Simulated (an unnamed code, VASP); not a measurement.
## Cross-check of TiO2 (Rutile) between VASP and the unnamed code

One calculation is typed for both programs; each brings its own data sets. How far apart do they land? The cell is taken from a series of runs on this material, whose earlier steps may have relaxed, scaled, displaced or heated it; both programs get it as it stands.

Calculated with the unnamed code; plane waves, with VASP 6.6.1 beside it; PBE.

## 1. Starting point

Symmetry: P4_2/mnm, No. 136, tetragonal system. Conventional cell: a = 4.453 Å, b = 4.453 Å, c = 2.901 Å, α = 90.00°, β = 90.00°, γ = 90.00°. O has 3 Ti at 1.90 to 1.91 Å nearest. Nearest to Ti lie 6 O at 1.90 to 1.91 Å. Farther neighbours and most contacts between anions are not listed.

As a file:

```xyz
6
Lattice="4.4525 0.0000 0.0000 0.0000 4.4525 0.0000 0.0000 0.0000 2.9011" Properties=species:S:1:pos:R:3 pbc="T T T"
O     1.3454    1.3454    0.0000
O     0.8809    3.5717    1.4506
O     3.1071    3.1071    0.0000
O     3.5717    0.8809    1.4506
Ti    0.0000    0.0000    0.0000
Ti    2.2263    2.2263    1.4506
```

## 2. VASP: zone-centre phonons, PBE

Second derivatives magnify differences that forces hide, and they need a tight electronic threshold.

Lines of VASP's logs that name or quote its potential files are left out.

File INCAR:

```
SYSTEM = TiO2
PREC = Accurate
ENCUT = 600
EDIFF = 1E-08
NELM = 120
ISMEAR = 0
SIGMA = 0.01
LREAL = .FALSE.
ALGO = Normal
GGA = PE
NBANDS = 30
LASPH = .TRUE.
LORBIT = 11
LWAVE = .FALSE.
LCHARG = .FALSE.
ISIF = 2
IBRION = 8
LEPSILON = .TRUE.
GGA_COMPAT = .FALSE.
EFERMI = MIDGAP
KPAR = 2
```

File POSCAR:

```
TiO2
1.0
    4.4525050572      0.0000000000      0.0000000000
    0.0000000000      4.4525050572      0.0000000000
    0.0000000000      0.0000000000      2.9011015543
O Ti
4 2
Direct
    0.3021667436      0.3021667436      0.0000000000
    0.1978332564      0.8021667436      0.5000000000
    0.6978332564      0.6978332564      0.0000000000
    0.8021667436      0.1978332564      0.5000000000
    0.0000000000      0.0000000000      0.0000000000
    0.5000000000      0.5000000000      0.5000000000
```

File KPOINTS:

```
Automatic mesh
0
Gamma
8 8 12
0 0 0
```

The projector-augmented-wave data sets are O and Ti_sv (PBE family, release 64).

On the command line:

```sh
$ mpirun -np 2 vasp_std
```

Numbers of over 12 decimals in the logs are rounded to 6 here.

Output:

```text
[banner, memory and clock lines left out]
running    2 mpi-ranks, on    1 nodes
 distrk:  each k-point on    1 cores,    2 groups
 distr:  one band on    1 cores,    1 groups

 POSCAR found type information on POSCAR O Ti
 POSCAR found :  2 types and       6 ions
 LDA part: xc-table for (Slater+PW92), standard interpolation
 POSCAR, INCAR and KPOINTS ok, starting setup
 FFT: planning ... GRIDC
 FFT: planning ... GRID_SOFT
 FFT: planning ... GRID
 WAVECAR not read
 entering main loop
       N       E                     dE             d eps       ncg     rms          rms(c)
DAV:   1     0.719929142003E+03    0.71993E+03   -0.26944E+04  6300   0.213E+03
DAV:   2     0.528270686540E+02   -0.66710E+03   -0.63307E+03  6682   0.601E+02
DAV:   3    -0.644717913269E+02   -0.11730E+03   -0.11362E+03  9464   0.219E+02
DAV:   4    -0.697901955689E+02   -0.53184E+01   -0.53109E+01  8636   0.477E+01
DAV:   5    -0.699857947196E+02   -0.19560E+00   -0.19557E+00  8510   0.789E+00    0.346E+01
DAV:   6    -0.532080614503E+02    0.16778E+02   -0.94549E+01  7664   0.101E+02    0.112E+01
DAV:   7    -0.532199244410E+02   -0.11863E-01   -0.12026E+01  7752   0.296E+01    0.914E+00
DAV:   8    -0.533104644973E+02   -0.90540E-01   -0.28863E+00  7468   0.178E+01    0.397E+00
DAV:   9    -0.531430710607E+02    0.16739E+00   -0.10289E+00  7394   0.103E+01    0.916E-01
DAV:  10    -0.531518158922E+02   -0.87448E-02   -0.88841E-02  7774   0.233E+00    0.517E-01
DAV:  11    -0.531479361120E+02    0.38798E-02   -0.16795E-02  7616   0.116E+00    0.663E-02
DAV:  12    -0.531480851185E+02   -0.14901E-03   -0.14095E-03  6486   0.422E-01    0.149E-01
DAV:  13    -0.531479303541E+02    0.15476E-03   -0.48267E-04  7476   0.245E-01    0.238E-02
DAV:  14    -0.531479301426E+02    0.21148E-06   -0.41115E-05  9020   0.593E-02    0.861E-03
DAV:  15    -0.531479314174E+02   -0.12747E-05   -0.30288E-06  6920   0.136E-02    0.164E-03
DAV:  16    -0.531479314090E+02    0.83728E-08   -0.24599E-07  8734   0.333E-03    0.968E-04
DAV:  17    -0.531479314576E+02   -0.48644E-07   -0.27444E-08  5822   0.139E-03    0.449E-04
DAV:  18    -0.531479314855E+02   -0.27856E-07   -0.91716E-09  3282   0.839E-04    0.176E-04
DAV:  19    -0.531479314771E+02    0.84301E-08   -0.20353E-09  3240   0.455E-04
   1 F= -.53147931E+02 E0= -.53147931E+02  d E =0.000000E+00
 Linear response reoptimize wavefunctions to high precision
DAV:   1    -0.531479314775E+02   -0.39017E-09   -0.57667E-10  3258   0.329E-04
DAV:   2    -0.531479314776E+02   -0.11551E-09   -0.14879E-10  3228   0.934E-05
DAV:   3    -0.531479314775E+02    0.69122E-10   -0.48704E-11  3240   0.510E-05
 Linear response G [H, r] |phi>, progress :
  Direction:   1
       N       E                     dE             d eps       ncg     rms
RMM:   1    -0.229345227783E+03   -0.22935E+03   -0.46332E+03  7089   0.111E+03
RMM:   2    -0.182552557285E+03    0.46793E+02   -0.20454E+02 11382   0.937E+01
RMM:   3    -0.189421388419E+03   -0.68688E+01   -0.47032E+01 14922   0.309E+01
RMM:   4    -0.190490066194E+03   -0.10687E+01   -0.10336E+01 16349   0.135E+01
RMM:   5    -0.190738126134E+03   -0.24806E+00   -0.22913E+00 16588   0.638E+00
RMM:   6    -0.190829350173E+03   -0.91224E-01   -0.72634E-01 16456   0.329E+00
RMM:   7    -0.190854307524E+03   -0.24957E-01   -0.22586E-01 16544   0.174E+00
RMM:   8    -0.190863122789E+03   -0.88153E-02   -0.10115E-01 16651   0.103E+00
RMM:   9    -0.190866493395E+03   -0.33706E-02   -0.48922E-02 16812   0.610E-01
RMM:  10    -0.190867281167E+03   -0.78777E-03   -0.26387E-02 16750   0.395E-01
RMM:  11    -0.190868003425E+03   -0.72226E-03   -0.17977E-02 16663   0.259E-01
RMM:  12    -0.190868507784E+03   -0.50436E-03   -0.11718E-02 16420   0.179E-01
RMM:  13    -0.190868686947E+03   -0.17916E-03   -0.82892E-03 16196   0.125E-01
RMM:  14    -0.190868802014E+03   -0.11507E-03   -0.55280E-03 15827   0.903E-02
[...]
RMM:  20    -0.190869056895E+03    0.18528E-04   -0.12039E-03 14103   0.169E-02
RMM:  21    -0.190869082390E+03   -0.25496E-04   -0.79402E-04 13624   0.132E-02
RMM:  22    -0.190869071176E+03    0.11214E-04   -0.84370E-04 13149   0.105E-02
RMM:  23    -0.190869082493E+03   -0.11317E-04   -0.58446E-04 12597   0.837E-03
RMM:  24    -0.190869077881E+03    0.46126E-05   -0.58450E-04 12135   0.677E-03
RMM:  25    -0.190869081355E+03   -0.34745E-05   -0.37406E-04 11736   0.551E-03
RMM:  26    -0.190869080924E+03    0.43143E-06   -0.41626E-04 11327   0.454E-03
RMM:  27    -0.190869080892E+03    0.31596E-07   -0.27100E-04 10993   0.377E-03
[...]
RMM:   6    -0.379496769356E+00   -0.14450E-03   -0.17933E-04 35076   0.625E-02    0.171E-02
RMM:   7    -0.379515977109E+00   -0.19208E-04   -0.84534E-06 33122   0.340E-02    0.518E-03
RMM:   8    -0.379506983391E+00    0.89937E-05    0.19351E-05 34868   0.178E-02    0.263E-03
RMM:   9    -0.379507179723E+00   -0.19633E-06    0.88606E-06 34981   0.942E-03    0.122E-03
RMM:  10    -0.379511751330E+00   -0.45716E-05    0.51128E-06 34659   0.537E-03    0.359E-04
RMM:  11    -0.379512331866E+00   -0.58054E-06    0.79428E-06 35226   0.300E-03    0.367E-04
RMM:  12    -0.379513255647E+00   -0.92378E-06    0.37039E-06 34755   0.177E-03    0.987E-05
RMM:  13    -0.379513392904E+00   -0.13726E-06    0.24552E-06 36064   0.979E-04    0.796E-05
[...]
RMM:   4    -0.365589118132E+00   -0.23334E-02   -0.17213E-03 28300   0.201E-01    0.356E-02
RMM:   5    -0.366135395923E+00   -0.54628E-03   -0.44397E-04 31704   0.826E-02    0.979E-03
RMM:   6    -0.366112878234E+00    0.22518E-04   -0.73939E-05 31031   0.336E-02    0.413E-03
RMM:   7    -0.366095101185E+00    0.17777E-04   -0.16230E-05 31696   0.160E-02    0.241E-03
RMM:   8    -0.366084220936E+00    0.10880E-04   -0.44943E-06 31081   0.804E-03    0.843E-04
RMM:   9    -0.366086578851E+00   -0.23579E-05   -0.49626E-06 32361   0.409E-03    0.409E-04
RMM:  10    -0.366086027221E+00    0.55163E-06   -0.32163E-06 32604   0.212E-03    0.167E-04
RMM:  11    -0.366085277959E+00    0.74926E-06   -0.33003E-06 33015   0.115E-03    0.505E-05
RMM:  12    -0.366084851051E+00    0.42691E-06   -0.20158E-06 32393   0.612E-04    0.462E-05
RMM:  13    -0.366084870885E+00   -0.19833E-07   -0.97657E-07 33027   0.338E-04    0.230E-05
RMM:  14    -0.366084864790E+00    0.60947E-08   -0.55782E-07 32775   0.191E-04    0.952E-06
RMM:  15    -0.366084870998E+00   -0.62077E-08   -0.37621E-07 32373   0.107E-04    0.909E-06
RMM:  16    -0.366084860979E+00    0.10019E-07   -0.13289E-07 33330   0.603E-05    0.551E-06
RMM:  17    -0.366084834096E+00    0.26883E-07   -0.11522E-07 31424   0.360E-05    0.512E-06
RMM:  18    -0.366084847542E+00   -0.13446E-07   -0.73610E-08 30375   0.224E-05    0.376E-06
RMM:  19    -0.366084842598E+00    0.49448E-08   -0.25836E-08 31572   0.130E-05    0.143E-06
 first order change of Fermi-energy   0.15324E-03
 force on displaced ion       1 direction 3 :   0.021   0.021 -11.239
 Born effective charge ion    1 direction 3 :  -0.001  -0.001  -3.736
 Linear response progress:
  Degree of freedom:   3/  4
       N       E                     dE             d eps       ncg     rms          rms(c)
RMM:   1    -0.839910592913E+00   -0.83991E+00    0.62120E+00 14350   0.105E+02
RMM:   2    -0.798527980763E+00    0.41383E-01   -0.21632E-01 25288   0.327E+00    0.318E-01
RMM:   3    -0.792997061574E+00    0.55309E-02   -0.29514E-02 29653   0.926E-01    0.174E-01
RMM:   4    -0.792401614057E+00    0.59545E-03   -0.15798E-02 32061   0.514E-01    0.401E-02
RMM:   5    -0.793046093132E+00   -0.64448E-03   -0.23577E-03 34900   0.216E-01    0.268E-02
RMM:   6    -0.793775687667E+00   -0.72959E-03   -0.50188E-04 34917   0.887E-02    0.143E-02
RMM:   7    -0.794501123181E+00   -0.72544E-03   -0.15881E-04 32080   0.501E-02    0.493E-03
RMM:   8    -0.794397223744E+00    0.10390E-03   -0.98623E-05 34225   0.284E-02    0.146E-03
RMM:   9    -0.794417110402E+00   -0.19887E-04   -0.52255E-05 36315   0.162E-02    0.944E-04
RMM:  10    -0.794441861818E+00   -0.24751E-04   -0.13423E-05 36049   0.952E-03    0.457E-04
RMM:  11    -0.794450396442E+00   -0.85346E-05   -0.97364E-06 35714   0.615E-03    0.199E-04
RMM:  12    -0.794454529596E+00   -0.41332E-05   -0.58586E-06 36589   0.411E-03    0.135E-04
RMM:  13    -0.794458065171E+00   -0.35356E-05   -0.29101E-06 35121   0.288E-03    0.103E-04
RMM:  14    -0.794453049224E+00    0.50159E-05   -0.13549E-06 34056   0.214E-03    0.140E-04
[...]
RMM:  31    -0.794455520703E+00    0.53051E-08   -0.21162E-07 37494   0.858E-05    0.141E-05
RMM:  32    -0.794455518548E+00    0.21556E-08   -0.18788E-07 31116   0.700E-05    0.145E-05
RMM:  33    -0.794455518344E+00    0.20365E-09   -0.18641E-07 34845   0.643E-05    0.125E-05
RMM:  34    -0.794455504379E+00    0.13965E-07   -0.14209E-07 40395   0.646E-05    0.486E-06
RMM:  35    -0.794455506894E+00   -0.25149E-08   -0.12640E-07 34417   0.502E-05    0.355E-06
RMM:  36    -0.794455505616E+00    0.12779E-08   -0.11434E-07 28401   0.432E-05    0.361E-06
RMM:  37    -0.794455504084E+00    0.15320E-08   -0.11269E-07 26669   0.386E-05    0.356E-06
RMM:  38    -0.794455502673E+00    0.14108E-08   -0.88687E-08 17638   0.340E-05    0.462E-06
 first order change of Fermi-energy   0.13457E-03
 force on displaced ion       5 direction 1 : -21.015   2.231   0.000
 Born effective charge ion    5 direction 1 :   6.533   1.031   0.000
 Linear response progress:
  Degree of freedom:   4/  4
       N       E                     dE             d eps       ncg     rms          rms(c)
RMM:   1    -0.738161494483E+00   -0.73816E+00    0.71217E+00  9220   0.103E+02
RMM:   2    -0.699910170797E+00    0.38251E-01   -0.16101E-01 14929   0.288E+00    0.313E-01
RMM:   3    -0.698677691981E+00    0.12325E-02   -0.36797E-02 17802   0.825E-01    0.156E-01
RMM:   4    -0.698746682427E+00   -0.68990E-04   -0.11964E-02 19228   0.384E-01    0.316E-02
RMM:   5    -0.699529193442E+00   -0.78251E-03   -0.15405E-03 20831   0.139E-01    0.145E-02
RMM:   6    -0.700053815497E+00   -0.52462E-03   -0.26343E-04 19839   0.576E-02    0.510E-03
RMM:   7    -0.700211248623E+00   -0.15743E-03   -0.99902E-05 20576   0.301E-02    0.220E-03
RMM:   8    -0.700322457543E+00   -0.11121E-03   -0.37991E-05 20125   0.174E-02    0.835E-04
RMM:   9    -0.700296029994E+00    0.26428E-04   -0.29072E-05 21145   0.103E-02    0.564E-04
RMM:  10    -0.700295786712E+00    0.24328E-06   -0.12647E-05 21191   0.648E-03    0.483E-04
RMM:  11    -0.700312100905E+00   -0.16314E-04   -0.95860E-06 20543   0.443E-03    0.150E-04
RMM:  12    -0.700310835659E+00    0.12652E-05   -0.58837E-06 21792   0.309E-03    0.180E-04
RMM:  13    -0.700312138167E+00   -0.13025E-05   -0.44669E-06 21005   0.230E-03    0.154E-04
RMM:  14    -0.700312020445E+00    0.11772E-06   -0.24259E-06 21348   0.176E-03    0.243E-04
RMM:  15    -0.700312716475E+00   -0.69603E-06   -0.17807E-06 20366   0.139E-03    0.250E-04
RMM:  16    -0.700314251660E+00   -0.15352E-05   -0.97235E-07 18370   0.119E-03    0.159E-04
RMM:  17    -0.700313694412E+00    0.55725E-06   -0.73227E-07 21039   0.916E-04    0.171E-04
RMM:  18    -0.700313908855E+00   -0.21444E-06   -0.42643E-07 18691   0.762E-04    0.229E-04
RMM:  19    -0.700313937143E+00   -0.28288E-07   -0.30180E-07 19841   0.711E-04    0.145E-04
RMM:  20    -0.700313868254E+00    0.68890E-07   -0.15841E-07 19398   0.543E-04    0.126E-04
RMM:  21    -0.700313903796E+00   -0.35542E-07   -0.80993E-08 20834   0.440E-04    0.127E-04
RMM:  22    -0.700314021375E+00   -0.11758E-06   -0.92445E-08 21155   0.366E-04    0.136E-04
 first order change of Fermi-energy   0.32694E-03
 force on displaced ion       5 direction 3 :   0.000  -0.000  -4.781
 Born effective charge ion    5 direction 3 :   0.000   0.000   7.472
 Born effective charges drift removed
 Linear response finished
```

Hardware: 2 MPI ranks of Intel Xeon 6975P-C (Granite Rapids), shared host.

[end of part 1 of 3]

[Lines on the potential files, build, host, timing and source positions are cut from VASP's logs without a mark.]

[Logs are printed without paths, hosts, clocks, repeated set-up lines and the standing remarks that a program may print on its own settings, such as how far it seeks lower states.]

[Hosts, paths, dates, database ids (printed as entryN), source tags and the programs' standing remarks are cut or masked in the printed files.]

[VASP runs that did not converge can be left out without a line of their own.]
